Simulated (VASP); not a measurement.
# CaHI (P4/nmm) in VASP: notebook

The runs below take CaHI through single point, relaxation of cell and atoms, with PBEsol.

Everything below comes from runs of VASP 6.6.1. Logs are shortened: lines on timing, memory, paths and dates and some standing lists are left out, and cuts for length are marked.

**1. The cell of the first run**

Symmetry: P4/nmm, No. 129, tetragonal system. Conventional cell: a = 3.970 Å, b = 3.970 Å, c = 8.779 Å, α = 90.00°, β = 90.00°, γ = 90.00°. Ca (site symmetry 4mm) has 4 H at 2.32 Å and 4 I at 3.21 Å within 3.3 Å. H (site symmetry -4m2) has 4 Ca at 2.32 Å and 4 H at 2.81 Å within 3.1 Å. I (site symmetry 4mm) has 5 Ca at 3.21 to 3.94 Å and 4 H at 3.39 Å and 8 I at 3.97 to 4.32 Å within 4.4 Å.

**2. Single point, PBEsol**

INCAR

```
PREC     = Accurate       # precision mode
ENCUT    = 520            # plane-wave cutoff, eV
EDIFF    = 1E-6           # SCF threshold, eV
ISMEAR   = 0              # smearing method
SIGMA    = 0.02           # smearing width, eV
LREAL    = False          # projectors in reciprocal space
LASPH    = True           # aspherical terms in the spheres
NELM     = 60             # most SCF steps
ALGO     = Normal         # electronic algorithm
ISIF     = 2              # what is computed and relaxed
LWAVE    = False          # write WAVECAR
LCHARG   = False          # write CHGCAR
GGA      = PS             # functional
NBANDS   = 27             # bands
```

KPOINTS

```
regular mesh
0
Gamma
  6 6 4
```

POSCAR

```
CaHI
1.0
    3.9702832101      0.0000000000      0.0000000000
    0.0000000000      3.9702832101      0.0000000000
    0.0000000000      0.0000000000      8.7786577426
Ca H I
2 2 2
Direct
    0.0000000000      0.5000000000      0.1358717091
    0.5000000000      0.0000000000      0.8641282909
    0.0000000000      0.0000000000      0.0000000000
    0.5000000000      0.5000000000      0.0000000000
    0.0000000000      0.5000000000      0.6873605926
    0.5000000000      0.0000000000      0.3126394074
```

Potentials or basis: VASP PAW PBE potentials, release 64 (Ca_sv, H, I).

Run with:

```
cat potpaw_PBE.64/Ca_sv/POTCAR potpaw_PBE.64/H/POTCAR potpaw_PBE.64/I/POTCAR > POTCAR
mpirun -np 1 vasp_std > vasp.out
```

OUTCAR:

```text
PREC = Accurate
   ENCUT = 520
   EDIFF = 1E-6
   ISMEAR = 0
   LREAL = False
   LASPH = True
   NELM = 60
   ISIF = 2
   GGA = PS

 ion  position               nearest neighbor table
   1  0.000  0.500  0.136-   6 3.21   6 3.21   6 3.21   6 3.21
   2  0.500  0.000  0.864-   5 3.21   5 3.21   5 3.21   5 3.21
   3  0.000  0.000  0.000-
   4  0.500  0.500  0.000-
   5  0.000  0.500  0.687-   2 3.21   2 3.21   2 3.21   2 3.21
   6  0.500  0.000  0.313-   1 3.21   1 3.21   1 3.21   1 3.21

  LATTYP: Found a simple tetragonal cell.
 ALAT       =     3.9702832101
 C/A-ratio  =     2.2110910678

  Lattice vectors:

 A1 = (   3.9702832101,   0.0000000000,   0.0000000000)
 A2 = (   0.0000000000,   3.9702832101,   0.0000000000)
 A3 = (   0.0000000000,   0.0000000000,   8.7786577426)

Analysis of symmetry for initial positions (statically):
=====================================================================
 Subroutine PRICEL returns:
 Original cell was already a primitive cell.

 Routine SETGRP: Setting up the symmetry group for a
 simple tetragonal supercell.

 Subroutine GETGRP returns: Found 16 space group operations
 (whereof  8 operations were pure point group operations)
 out of a pool of 16 trial point group operations.

The static configuration has the point symmetry D_2d.
 The point group associated with its full space group is D_4h.

Analysis of symmetry for dynamics (positions and initial velocities):
=====================================================================
 Subroutine PRICEL returns:
 Original cell was already a primitive cell.

 Routine SETGRP: Setting up the symmetry group for a
 simple tetragonal supercell.

 Subroutine GETGRP returns: Found 16 space group operations
 (whereof  8 operations were pure point group operations)
 out of a pool of 16 trial point group operations.

The dynamic configuration has the point symmetry D_2d.
 The point group associated with its full space group is D_4h.

 Subroutine INISYM returns: Found 16 space group operations
 (whereof  8 operations are pure point group operations),
 and found     1 'primitive' translations

----------------------------------------------------------------------------------------

                                     Primitive cell

  volume of cell :     138.3793

  direct lattice vectors                    reciprocal lattice vectors
     3.970283210  0.000000000  0.000000000     0.251871201  0.000000000  0.000000000
     0.000000000  3.970283210  0.000000000     0.000000000  0.251871201  0.000000000
     0.000000000  0.000000000  8.778657743     0.000000000  0.000000000  0.113912631

  length of vectors
     3.970283210  3.970283210  8.778657743     0.251871201  0.251871201  0.113912631

  position of ions in fractional coordinates (direct lattice)
     0.000000000  0.500000000  0.135871709
     0.500000000  0.000000000  0.864128291
     0.000000000  0.000000000  0.000000000
     0.500000000  0.500000000  0.000000000
     0.000000000  0.500000000  0.687360593
     0.500000000  0.000000000  0.312639407

  ion indices of the primitive-cell ions
   primitive index   ion index
                 1           1
                 2           2
                 3           3
                 4           4
                 5           5
                 6           6

----------------------------------------------------------------------------------------

 KPOINTS: regular mesh

Automatic generation of k-mesh.
 Grid dimensions read from file:
 generate k-points for:    6    6    4

 Generating k-lattice:

  Cartesian coordinates                     Fractional coordinates (reciprocal lattice)
     0.041978533  0.000000000  0.000000000     0.166666667  0.000000000  0.000000000
     0.000000000  0.041978533  0.000000000     0.000000000  0.166666667  0.000000000
     0.000000000  0.000000000  0.028478158     0.000000000  0.000000000  0.250000000

  Length of vectors
     0.041978533  0.041978533  0.028478158

  Shift w.r.t. Gamma in fractional coordinates (k-lattice)
     0.000000000  0.000000000  0.000000000

 Subroutine IBZKPT returns following result:
 ===========================================

 Found     30 irreducible k-points:

 Following reciprocal coordinates:
            Coordinates               Weight
  0.000000  0.000000  0.000000      1.000000
  0.166667  0.000000  0.000000      4.000000
  0.333333  0.000000  0.000000      4.000000
  0.500000  0.000000  0.000000      2.000000
  0.166667  0.166667  0.000000      4.000000
  0.333333  0.166667  0.000000      8.000000
[... 16 lines left out ...]
  0.333333  0.000000  0.500000      4.000000
  0.500000  0.000000  0.500000      2.000000
 [... further k-points ...]
   k-points           NKPTS =     30   k-points in BZ     NKDIM =     30   number of bands    NBANDS=     27
   number of dos      NEDOS =    301   number of ions     NIONS =      6
   total plane-waves  NPLWV =  63000
   dimension x,y,z NGX =    30 NGY =   30 NGZ =   70
   dimension x,y,z NGXF=    60 NGYF=   60 NGZF=  140
   ions per type =               2   2   2
   NGX,Y,Z   is equivalent  to a cutoff of  12.56, 12.56, 13.26 a.u.
   NGXF,Y,Z  is equivalent  to a cutoff of  25.12, 25.12, 26.51 a.u.
 SYSTEM =  unknown system
   PREC   = accura    normal or accurate (medium, high low for compatibility)
   ISTART =      0    job   : 0-new  1-cont  2-samecut
   ICHARG =      2    charge: 1-file 2-atom 10-const
   ISPIN  =      1    spin polarized calculation?
   LNONCOLLINEAR =      F non collinear calculations
   LSORBIT =      F    spin-orbit coupling
   LASPH  =      T    aspherical Exc in radial PAW
   ENCUT  =  520.0 eV  38.22 Ry    6.18 a.u.   7.38  7.38 16.32*2*pi/ulx,y,z
   NELM   =     60;   NELMIN=  2; NELMDL= -5     # of ELM steps
   EDIFF  = 0.1E-05   stopping-criterion for ELM
   LREAL  =      F    real-space projection
   EDIFFG = 0.1E-04   stopping-criterion for IOM
   NSW    =      0    number of steps for IOM
   IBRION =     -1    ionic relax: 0-MD 1-quasi-New 2-CG
   NFREE  =      0    steps in history (QN), initial steepest desc. (CG)
   ISIF   =      2    stress and relaxation
   ISYM   =      2    0-nonsym 1-usesym 2-fastsym
   POTIM  = 0.5000    time-step for ionic-motion
   TEBEG  =    0.0;   TEEND  =   0.0 temperature during run
   PSTRESS=    0.0 pullay stress
   NELECT =      36.0000    total number of electrons
   NUPDOWN=      -1.0000    fix difference up-down
   EMIN   =  10.00;   EMAX   =-10.00  energy-range for DOS
   EFERMI =   0.00;   METHOD = LEGACY
   ISMEAR =     0;   SIGMA  =   0.02  broadening in eV -4-tet -1-fermi 0-gaus
   EFERMI_NEDOS =   21; number of points for ismear=-14 and -15
   IALGO  =     38    algorithm
   IMIX   =      4    mixing-type and parameters
     AMIX     =   0.40;   BMIX     =  1.00
     AMIX_MAG =   1.60;   BMIX_MAG =  1.00
  volume/ion in A,a.u.               =      23.06       155.64
  Fermi-wavevector in a.u.,A,eV,Ry     =   1.045086  1.974926 14.860343  1.092204
  Thomas-Fermi vector in A             =   2.179866
   LORBIT       =      0    0 simple, 1 ext, 2 COOP (PROOUT), +10 PAW based schemes
   GGA     = PS    functional components
   LHFCALC =     F    Hartree Fock is set to
   AEXX    =    0.0000 exact exchange contribution
   IVDW    =     0    specifies the selected vdW correction
   LEPSILON=     F    determine dielectric tensor
   LRPA    =     F    only Hartree local field effects (RPA)
 non-spin polarized calculation
 Gauss-broadening in eV      SIGMA  =   0.02
  energy-cutoff  :      520.00
  volume of cell :      138.38
 maximum number of plane-waves:      3777
 NGX is ok and might be reduce to    30
   NGX = 15   NGY = 15   NGZ = 33

 number of electron      35.9999991 magnetization

 Free energy of the ion-electron system (eV)
  ---------------------------------------------------
  ext. energy  EPLUGINS =         0.00000000
  ---------------------------------------------------
  free energy    TOTEN  =       -21.24436040 eV

  energy without entropy =      -21.24436040  energy(sigma->0) =      -21.24436040

 E-fermi :   2.6441     XC(G=0):  -8.9176

 val. band max:        2.5063589750   @ k =   0.0000   0.0000   0.5000
 cond. band min:       5.5825834145   @ k =   0.5000   0.5000   0.0000
 fundamental gap:      3.0762244395
 Fermi energy:         2.6440724235

 k-point     1 :       0.0000    0.0000    0.0000
  band No.  band energies     occupation
      1     -36.8070      2.00000
      2     -36.7841      2.00000
      3     -18.0154      2.00000
      4     -17.9002      2.00000
      5     -17.8880      2.00000
      6     -17.8880      2.00000
[... 19 lines left out ...]
     26       8.1914      0.00000
     27       8.4372      0.00000

 k-point     2 :       0.1667    0.0000    0.0000
  band No.  band energies     occupation
      1     -36.8043      2.00000
      2     -36.7844      2.00000
      3     -18.0099      2.00000
      4     -17.9389      2.00000
      5     -17.8817      2.00000
      6     -17.8729      2.00000
[... 19 lines left out ...]
     26       8.4412      0.00000
     27       8.6664      0.00000

 k-point     3 :       0.3333    0.0000    0.0000
  band No.  band energies     occupation
      1     -36.7977      2.00000
      2     -36.7862      2.00000
      3     -18.0062      2.00000
      4     -17.9884      2.00000
      5     -17.8825      2.00000
      6     -17.8732      2.00000
[... 19 lines left out ...]
     26       8.3125      0.00000
     27       8.8805      0.00000

 k-point     4 :       0.5000    0.0000    0.0000
  band No.  band energies     occupation
      1     -36.7908      2.00000
      2     -36.7908      2.00000
      3     -18.0110      2.00000
      4     -18.0110      2.00000
      5     -17.8841      2.00000
      6     -17.8841      2.00000
[... 19 lines left out ...]
     26       8.4863      0.00000
     27       8.7876      0.00000

 k-point     5 :       0.1667    0.1667    0.0000
  band No.  band energies     occupation
      1     -36.8018      2.00000
      2     -36.7846      2.00000
      3     -18.0044      2.00000
      4     -17.9387      2.00000
      5     -17.9139      2.00000
      6     -17.8603      2.00000
[... 19 lines left out ...]
     26       8.5005      0.00000
     27       9.0375      0.00000

 k-point     6 :       0.3333    0.1667    0.0000
  band No.  band energies     occupation
      1     -36.7958      2.00000
      2     -36.7858      2.00000
      3     -18.0001      2.00000
      4     -17.9780      2.00000
      5     -17.9084      2.00000
      6     -17.8910      2.00000
[... 444 lines left out ...]
      1     -36.8070      2.00000
      2     -36.7841      2.00000
      3     -18.0151      2.00000
      4     -17.9005      2.00000
      5     -17.8880      2.00000
      6     -17.8880      2.00000
[... 19 lines left out ...]
     26       8.4337      0.00000
     27       8.5514      0.00000

 k-point    22 :       0.1667    0.0000    0.5000
  band No.  band energies     occupation
      1     -36.8043      2.00000
      2     -36.7844      2.00000
      3     -18.0097      2.00000
      4     -17.9391      2.00000
      5     -17.8817      2.00000
      6     -17.8730      2.00000
[... 19 lines left out ...]
     26       8.3877      0.00000
     27       8.6539      0.00000

 k-point    23 :       0.3333    0.0000    0.5000
  band No.  band energies     occupation
      1     -36.7977      2.00000
      2     -36.7862      2.00000
      3     -18.0062      2.00000
      4     -17.9885      2.00000
      5     -17.8824      2.00000
      6     -17.8731      2.00000
[... 19 lines left out ...]
     26       8.2631      0.00000
     27       8.8526      0.00000

 k-point    24 :       0.5000    0.0000    0.5000
  band No.  band energies     occupation
      1     -36.7908      2.00000
      2     -36.7908      2.00000
      3     -18.0112      2.00000
      4     -18.0112      2.00000
      5     -17.8839      2.00000
      6     -17.8839      2.00000
[... 19 lines left out ...]
     26       8.3324      0.00000
     27       8.7249      0.00000

 [... further k-points ...]

------------------------ aborting loop because EDIFF is reached ----------------------------------------

  FORCE on cell =-STRESS in cart. coord.  units (eV):
  Direction    XX          YY          ZZ          XY          YZ          ZX
  --------------------------------------------------------------------------------------
  -------------------------------------------------------------------------------------
  Total        0.0992081      0.0992081      0.0414346      0.0000000      0.0000000      0.0000000
  in kB        1.1486473      1.1486473      0.4797366      0.0000000      0.0000000      0.0000000
  external PRESSURE =       0.9256770 kB  Pullay stress =       0.0000000 kB

 VOLUME and BASIS-vectors are now :
 -----------------------------------------------------------------------------
  energy-cutoff  :      520.00
  volume of cell :      138.38
      direct lattice vectors                 reciprocal lattice vectors
     3.970283210  0.000000000  0.000000000     0.251871201  0.000000000  0.000000000
     0.000000000  3.970283210  0.000000000     0.000000000  0.251871201  0.000000000
     0.000000000  0.000000000  8.778657743     0.000000000  0.000000000  0.113912631

 POSITION                                       TOTAL-FORCE (eV/Angst)
 -----------------------------------------------------------------------------------
      0.00000      1.98514      1.19277        -0.000000      0.000000      0.003508
      1.98514      0.00000      7.58589         0.000000      0.000000     -0.003508
      0.00000      0.00000      0.00000        -0.000000      0.000000      0.000000
      1.98514      1.98514      0.00000         0.000000     -0.000000      0.000000
      0.00000      1.98514      6.03410        -0.000000      0.000000     -0.012134
      1.98514      0.00000      2.74455        -0.000000      0.000000      0.012134
 -----------------------------------------------------------------------------------
    total drift:                                0.000000      0.000000      0.000000

  FREE ENERGIE OF THE ION-ELECTRON SYSTEM (eV)
  ---------------------------------------------------
  free  energy   TOTEN  =       -21.2443604029 eV

  energy  without entropy=      -21.2443604029  energy(sigma->0) =      -21.24436040
```

Run time: 56 s. Hardware: 1 thread of AMD EPYC 9R45 (Zen 5), shared host; peak memory 0.27 GiB.

Results:

| Item | Value |
| --- | --- |
| Free energy | -21.2444 eV |
| Pressure | 0.1 GPa |
| Largest force | 0.012 eV/Å |
| Band gap on the k mesh | 3.08 eV (least direct gap 3.28 eV) |

Forces in eV/Å, atoms in the order of the input:
```
Ca   0.000  0.000  0.004
Ca   0.000  0.000 -0.004
H    0.000  0.000  0.000
H    0.000  0.000  0.000
I    0.000  0.000 -0.012
I    0.000  0.000  0.012
```

Caveat: the PAW data sets were made with another functional, which shifts forces and pressure a little; spin-orbit coupling is left out, which moves the levels of the heavy elements.

**3. Relaxation of cell and atoms, PBEsol**

This run uses another cell than the first one, of 23.25 Å³/atom.

INCAR

```
SYSTEM = CaHI
PREC = Accurate
ENCUT = 600
EDIFF = 1E-6
ISMEAR = 0
SIGMA = 0.02
LREAL = .FALSE.
LASPH = .TRUE.
NELM = 80
ALGO = Normal
ISIF = 3
LWAVE = .FALSE.
LCHARG = .FALSE.
GGA = PS
IBRION = 2
NSW = 100
EDIFFG = -0.005
```

KPOINTS

```
regular mesh
0
G
  6 6 4
  0 0 0
```

POSCAR

```
CaHI
1.0
    3.9805300190      0.0000000000      0.0000000000
    0.0000000000      3.9805300190      0.0000000000
    0.0000000000      0.0000000000      8.8038979468
Ca H I
2 2 2
Direct
    0.0000000000      0.5000000000      0.1353343045
    0.5000000000      0.0000000000      0.8646656955
    0.0000000000      0.0000000000      0.0000000000
    0.5000000000      0.5000000000      0.0000000000
    0.0000000000      0.5000000000      0.6885182377
    0.5000000000      0.0000000000      0.3114817623
```

Potentials or basis: VASP PAW PBE potentials, release 64 (Ca_sv, H, I).

Run with:

```
cat potpaw_PBE.64/Ca_sv/POTCAR potpaw_PBE.64/H/POTCAR potpaw_PBE.64/I/POTCAR > POTCAR
mpirun -np 1 vasp_std > vasp.out
```

It took 5.3 min on 1 thread of AMD EPYC 9R45 (Zen 5), shared host; peak memory 0.32 GiB.

The run converged. Its results:

* Free energy: -21.2458 eV
* Relaxed volume: 23.16 Å³/atom
* Relaxed cell: a = 3.973 Å, b = 3.973 Å, c = 8.802 Å, α = 90.00°, β = 90.00°, γ = 90.00°
* Space group after relaxing (to 0.1 Å): P4/nmm (No. 129)
* Energy gained by relaxing: 0.0 meV/atom
* Ionic steps: 14
* Pressure after relaxing: 0.0 GPa
* Band gap on the k mesh: 3.09 eV (least direct gap 3.30 eV)

Forces on the atoms (eV/Å):
```
Ca   0.000  0.000  0.001
Ca   0.000  0.000 -0.001
H    0.000  0.000  0.000
H    0.000  0.000  0.000
I    0.000  0.000 -0.003
I    0.000  0.000  0.003
```

The path:
| step | energy change (eV) | largest force (eV/Å) | pressure (GPa) | volume (Å³) |
| --- | --- | --- | --- | --- |
| 1 | 0.0000 | 0.0076 | -0.07 | 139.49 |
| 2 | -0.0001 | 0.0104 | -0.03 | 139.28 |
| 3 | -0.0001 | 0.0121 | -0.01 | 139.17 |
| 4 | -0.0001 | 0.0153 | 0.05 | 138.97 |
| 5 | -0.0001 | 0.0130 | 0.01 | 139.11 |
| 6 | -0.0001 | 0.0132 | 0.02 | 139.10 |
| 7 | -0.0001 | 0.0130 | 0.03 | 139.11 |
| 8 | -0.0001 | 0.0090 | -0.01 | 139.21 |
| 9 | -0.0001 | 0.0077 | -0.02 | 139.24 |
| 10 | -0.0001 | 0.0063 | -0.02 | 139.21 |
| 11 | -0.0002 | 0.0045 | -0.03 | 139.14 |
| 12 | -0.0002 | 0.0072 | -0.01 | 138.99 |
| 13 | -0.0002 | 0.0035 | -0.02 | 139.09 |
| 14 | -0.0002 | 0.0025 | 0.01 | 138.93 |

Final structure:
```
Ca H I
1.0
     3.97298    0.00000    0.00000
     0.00000    3.97298    0.00000
     0.00000    0.00000    8.80173
Ca H I
2 2 2
Cartesian
  0.0000 1.9865 1.1951
  1.9865 0.0000 7.6066
  0.0000 0.0000 0.0000
  1.9865 1.9865 0.0000
  0.0000 1.9865 6.0524
  1.9865 3.9730 2.7493
```

Levels at points of the mesh, in eV from the valence-band top:
| k point | band 15 | band 16 | band 17 | band 18 | band 19 | band 20 | band 21 | band 22 |
| --- | --- | --- | --- | --- | --- | --- | --- | --- |
| (0.00, 0.00, 0.00) | -0.76 | -0.76 | -0.51 | -0.51 | 3.36 | 3.78 | 4.49 | 4.49 |
| (0.50, 0.00, 0.00) | -0.65 | -0.65 | -0.48 | -0.48 | 3.68 | 3.68 | 4.50 | 4.50 |
| (0.50, 0.50, 0.00) | -1.69 | -1.69 | -1.51 | -1.51 | 3.09 | 3.09 | 5.45 | 5.45 |
| (0.00, 0.00, 0.50) | -0.78 | -0.48 | -0.48 | 0.00 | 3.30 | 3.89 | 4.49 | 4.49 |
| (0.50, 0.00, 0.50) | -1.16 | -1.16 | -0.48 | -0.48 | 4.10 | 4.10 | 4.57 | 4.57 |
| (0.50, 0.50, 0.50) | -1.61 | -1.61 | -1.55 | -1.55 | 3.84 | 3.84 | 4.40 | 4.40 |

Caveat: the PAW data sets were made with another functional, which shifts forces and pressure a little; spin-orbit coupling is left out, which moves the levels of the heavy elements. A k mesh can miss the band edges.
